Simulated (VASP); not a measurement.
# LuAs (Fm-3m) in VASP: a series of runs, part 2 of 2

VASP 6.6.1. The steps go on from the part before.

**3. Electric field gradients, r2SCAN (atom 1 (Lu) moved by [0.141421, 0.141421, 0.0] A, crystal datasets)**

Input file POSCAR:

```
LuAs
1.0
    0.0000000000      2.8381907470      2.8381907470
    2.8381907470      0.0000000000      2.8381907470
    2.8381907470      2.8381907470      0.0000000000
Lu As
1 1
Direct
    0.5000000000      0.5000000000      0.5498278701
    0.0000000000      0.0000000000      0.0000000000
```

Input file INCAR.step1:

```
PREC     = Accurate       # precision mode
ENCUT    = 520            # plane-wave cutoff, eV
ISMEAR   = -1             # smearing method
SIGMA    = 0.08           # smearing width, eV
LREAL    = F              # projectors in reciprocal space
LASPH    = T              # aspherical terms in the spheres
NELM     = 100            # most SCF steps
NBANDS   = 22             # bands
GGA      = PE             # functional
ALGO     = Normal         # electronic algorithm
EDIFF    = 1E-4           # SCF threshold, eV
LWAVE    = T              # write WAVECAR
LCHARG   = F              # write CHGCAR
```

Input file INCAR.step2:

```
PREC     = Accurate       # precision mode
ENCUT    = 520            # plane-wave cutoff, eV
EDIFF    = 1E-8           # SCF threshold, eV
ISMEAR   = -1             # smearing method
SIGMA    = 0.08           # smearing width, eV
LREAL    = F              # projectors in reciprocal space
LASPH    = T              # aspherical terms in the spheres
NELM     = 100            # most SCF steps
ALGO     = Normal         # electronic algorithm
ISIF     = 2              # what is computed and relaxed
LWAVE    = F              # write WAVECAR
LCHARG   = F              # write CHGCAR
METAGGA  = R2SCAN         # meta-GGA
LMIXTAU  = T            
LEFG     = T            
NBANDS   = 22             # bands
ISTART   = 1
```

Input file KPOINTS:

```
Automatic mesh
0
Gamma
  10 10 10
```

Potentials or basis: VASP PAW PBE potentials, release 64 (Lu, As).

The run is started by

```bash
cat potpaw_PBE.64/Lu/POTCAR potpaw_PBE.64/As/POTCAR > POTCAR
cp INCAR.step1 INCAR
mpirun -np 1 vasp_std > vasp.out
cp INCAR.step2 INCAR
mpirun -np 1 vasp_std > vasp.out
```

OUTCAR:

```text
PREC = Accurate
   ENCUT = 520
   EDIFF = 1E-8
   ISMEAR = -1
   LREAL = F
   LASPH = T
   NELM = 100
   ISIF = 2
   METAGGA = R2SCAN
   ISTART = 1

 ion  position               nearest neighbor table
   1  0.500  0.500  0.550-   2 2.70   2 2.70   2 2.85   2 2.85   2 2.98   2 2.98
   2  0.000  0.000  0.000-   1 2.70   1 2.70   1 2.85   1 2.85   1 2.98   1 2.98

  LATTYP: Found a face centered cubic cell.
 ALAT       =     5.6763814940

  Lattice vectors:

 A1 = (   0.0000000000,   2.8381907470,   2.8381907470)
 A2 = (   2.8381907470,   0.0000000000,   2.8381907470)
 A3 = (   2.8381907470,   2.8381907470,   0.0000000000)

Analysis of symmetry for initial positions (statically):
=====================================================================
 Subroutine PRICEL returns:
 Original cell was already a primitive cell.

 Routine SETGRP: Setting up the symmetry group for a
 face centered cubic supercell.

 Subroutine GETGRP returns: Found  4 space group operations
 (whereof  4 operations were pure point group operations)
 out of a pool of 48 trial point group operations.

The static configuration has the point symmetry C_2v.

Analysis of symmetry for dynamics (positions and initial velocities):
=====================================================================
 Subroutine PRICEL returns:
 Original cell was already a primitive cell.

 Routine SETGRP: Setting up the symmetry group for a
 face centered cubic supercell.

 Subroutine GETGRP returns: Found  4 space group operations
 (whereof  4 operations were pure point group operations)
 out of a pool of 48 trial point group operations.

The dynamic configuration has the point symmetry C_2v.

 Subroutine INISYM returns: Found  4 space group operations
 (whereof  4 operations are pure point group operations),
 and found     1 'primitive' translations

----------------------------------------------------------------------------------------

                                     Primitive cell

  volume of cell :      45.7251

  direct lattice vectors                    reciprocal lattice vectors
     0.000000000  2.838190747  2.838190747    -0.176168568  0.176168568  0.176168568
     2.838190747  0.000000000  2.838190747     0.176168568 -0.176168568  0.176168568
     2.838190747  2.838190747  0.000000000     0.176168568  0.176168568 -0.176168568

  length of vectors
     4.013807847  4.013807847  4.013807847     0.305132911  0.305132911  0.305132911

  position of ions in fractional coordinates (direct lattice)
     0.500000000  0.500000000  0.549827870
     0.000000000  0.000000000  0.000000000

  ion indices of the primitive-cell ions
   primitive index   ion index
                 1           1
                 2           2

----------------------------------------------------------------------------------------

 KPOINTS: Automatic mesh

Automatic generation of k-mesh.
 Grid dimensions read from file:
 generate k-points for:   10   10   10

 Generating k-lattice:
[... 62 lines left out ...]
   EDIFF  = 0.1E-07   stopping-criterion for ELM
   LREAL  =      F    real-space projection
   EDIFFG = 0.1E-06   stopping-criterion for IOM
   NSW    =      0    number of steps for IOM
   IBRION =     -1    ionic relax: 0-MD 1-quasi-New 2-CG
   NFREE  =      0    steps in history (QN), initial steepest desc. (CG)
   ISIF   =      2    stress and relaxation
   ISYM   =      2    0-nonsym 1-usesym 2-fastsym
   POTIM  = 0.5000    time-step for ionic-motion
   TEBEG  =    0.0;   TEEND  =   0.0 temperature during run
   PSTRESS=    0.0 pullay stress
   NELECT =      30.0000    total number of electrons
   NUPDOWN=      -1.0000    fix difference up-down
   EMIN   =  10.00;   EMAX   =-10.00  energy-range for DOS
   EFERMI =   0.00;   METHOD = LEGACY
   ISMEAR =    -1;   SIGMA  =   0.08  broadening in eV -4-tet -1-fermi 0-gaus
   EFERMI_NEDOS =   21; number of points for ismear=-14 and -15
   IALGO  =     38    algorithm
   IMIX   =      4    mixing-type and parameters
     AMIX     =   0.40;   BMIX     =  1.00
     AMIX_MAG =   1.60;   BMIX_MAG =  1.00
  volume/ion in A,a.u.               =      22.86       154.28
  Fermi-wavevector in a.u.,A,eV,Ry     =   1.422537  2.688206 27.532919  2.023612
  Thomas-Fermi vector in A             =   2.543231
   LORBIT       =      0    0 simple, 1 ext, 2 COOP (PROOUT), +10 PAW based schemes
   METAGGA = R2SCAN    functional components
   LHFCALC =     F    Hartree Fock is set to
   AEXX    =    0.0000 exact exchange contribution
   IVDW    =     0    specifies the selected vdW correction
   LEPSILON=     F    determine dielectric tensor
   LRPA    =     F    only Hartree local field effects (RPA)
 non-spin polarized calculation
  energy-cutoff  :      520.00
  volume of cell :       45.73
 maximum number of plane-waves:      1251
 NGX is ok and might be reduce to    30
   NGX = 15   NGY = 15   NGZ = 15

 number of electron      30.0000006 magnetization

 Free energy of the ion-electron system (eV)
  ---------------------------------------------------
  ext. energy  EPLUGINS =         0.00000000
  ---------------------------------------------------
  free energy    TOTEN  =       -56.05996676 eV

  energy without entropy =      -56.05771872  energy(sigma->0) =      -56.05884274

 E-fermi :   3.7449     XC(G=0): -11.4267

 val. band max:        3.6525589225   @ k =   0.1000   0.0000   0.0000
 cond. band min:       3.7551502777   @ k =   0.0000   0.4000   0.4000
 fundamental gap:      0.1025913552
 Fermi energy:         3.7449339765

 k-point     1 :       0.0000    0.0000    0.0000
  band No.  band energies     occupation
      1     -54.1865      2.00000
      2     -24.1748      2.00000
      3     -24.1683      2.00000
      4     -24.1658      2.00000
      5      -8.4370      2.00000
      6      -1.4542      2.00000
[... 589 lines left out ...]
     21      11.5743      0.00000
     22      13.0518      0.00000

 [... further k-points ...]
[... 5 lines left out ...]
  --------------------------------------------------------------------------------------
  -------------------------------------------------------------------------------------
  Total        0.7570874      0.7570874      0.0706933     -0.2062703      0.0000000      0.0000000
  in kB       26.5278393     26.5278393      2.4770478     -7.2275747      0.0000000      0.0000000
  external PRESSURE =      18.5109088 kB  Pullay stress =       0.0000000 kB

 VOLUME and BASIS-vectors are now :
 -----------------------------------------------------------------------------
  energy-cutoff  :      520.00
  volume of cell :       45.73
      direct lattice vectors                 reciprocal lattice vectors
     0.000000000  2.838190747  2.838190747    -0.176168568  0.176168568  0.176168568
     2.838190747  0.000000000  2.838190747     0.176168568 -0.176168568  0.176168568
     2.838190747  2.838190747  0.000000000     0.176168568  0.176168568 -0.176168568

 POSITION                                       TOTAL-FORCE (eV/Angst)
 -----------------------------------------------------------------------------------
      2.97961      2.97961      2.83819        -0.774439     -0.774439     -0.000000
      0.00000      0.00000      0.00000         0.774439      0.774439      0.000000
 -----------------------------------------------------------------------------------
    total drift:                                0.000501      0.000501      0.000002

  FREE ENERGIE OF THE ION-ELECTRON SYSTEM (eV)
  ---------------------------------------------------
  free  energy   TOTEN  =       -56.0599667556 eV

  energy  without entropy=      -56.0577187242  energy(sigma->0) =      -56.05884274

 Electric field gradients (V/A^2)
---------------------------------------------------------------------
 ion       V_xx      V_yy      V_zz      V_xy      V_xz      V_yz
---------------------------------------------------------------------
   1      -6.570    -6.570    13.141    17.856    -0.002    -0.002
   2      -4.812    -4.812     9.623     9.205     0.000     0.000
---------------------------------------------------------------------

 Electric field gradients after diagonalization (V/A^2)
 (convention: |V_zz| > |V_xx| > |V_yy|)
----------------------------------------------------------------------
 ion       V_xx      V_yy      V_zz     asymmetry (V_yy - V_xx)/ V_zz
----------------------------------------------------------------------
   1      13.141    11.286   -24.427       0.076
   2       9.623     4.394   -14.017       0.373
----------------------------------------------------------------------

           NMR quadrupolar parameters

 Cq : quadrupolar parameter    Cq=e*Q*V_zz/h
 eta: asymmetry parameters     (V_yy - V_xx)/ V_zz
 Q  : nuclear electric quadrupole moment in mb (millibarn)
----------------------------------------------------------------------
 ion       Cq(MHz)       eta       Q (mb)
----------------------------------------------------------------------
   1      -0.059       0.076       1.000
   2      -0.034       0.373       1.000
----------------------------------------------------------------------
```

Wall time 8.3 min (1 thread of Intel Xeon 6975P-C (Granite Rapids), shared host); peak memory 0.32 GiB.

Results:

- Free energy: -56.0600 eV
- Pressure: 1.9 GPa
- Largest force: 1.095 eV/Å
- Band gap on the k mesh: none (metal or under the smearing width)

Forces in eV/Å, atoms in the order of the input:
```
Lu  -0.774 -0.774  0.000
As   0.774  0.774  0.000
```

Stress tensor (GPa, compression positive):
```
 2.65 -0.72  0.00
-0.72  2.65  0.00
 0.00  0.00  0.25
```

Levels at points of the mesh, in eV from the Fermi level:
| k point | band 12 | band 13 | band 14 | band 15 | band 16 | band 17 | band 18 | band 19 |
| --- | --- | --- | --- | --- | --- | --- | --- | --- |
| (0.00, 0.00, 0.00) | -5.11 | 0.03 | 0.10 | 0.13 | 1.65 | 2.00 | 2.10 | 2.70 |
| (0.50, 0.00, 0.00) | -5.10 | -5.10 | -2.32 | -2.25 | 3.84 | 4.33 | 4.48 | 4.51 |
| (0.00, 0.00, 0.50) | -5.11 | -5.09 | -2.38 | -2.34 | 3.99 | 4.38 | 4.46 | 4.58 |
| (0.50, 0.50, 0.00) | -5.12 | -3.60 | -1.56 | -1.18 | 0.12 | 3.33 | 3.78 | 5.33 |
| (0.00, 0.50, 0.50) | -5.12 | -3.58 | -1.40 | -1.14 | -0.09 | 3.31 | 3.75 | 5.32 |

Electric field gradients, principal values (V/Å²):
| atom | Vxx | Vyy | Vzz |
| --- | --- | --- | --- |
| 1 Lu | 11.286 | 13.141 | -24.427 |
| 2 As | 4.394 | 9.623 | -14.017 |

Caveat: the PAW data sets were made with another functional, which shifts forces and pressure a little. Spin-orbit coupling is left out, which matters for the levels of Lu.
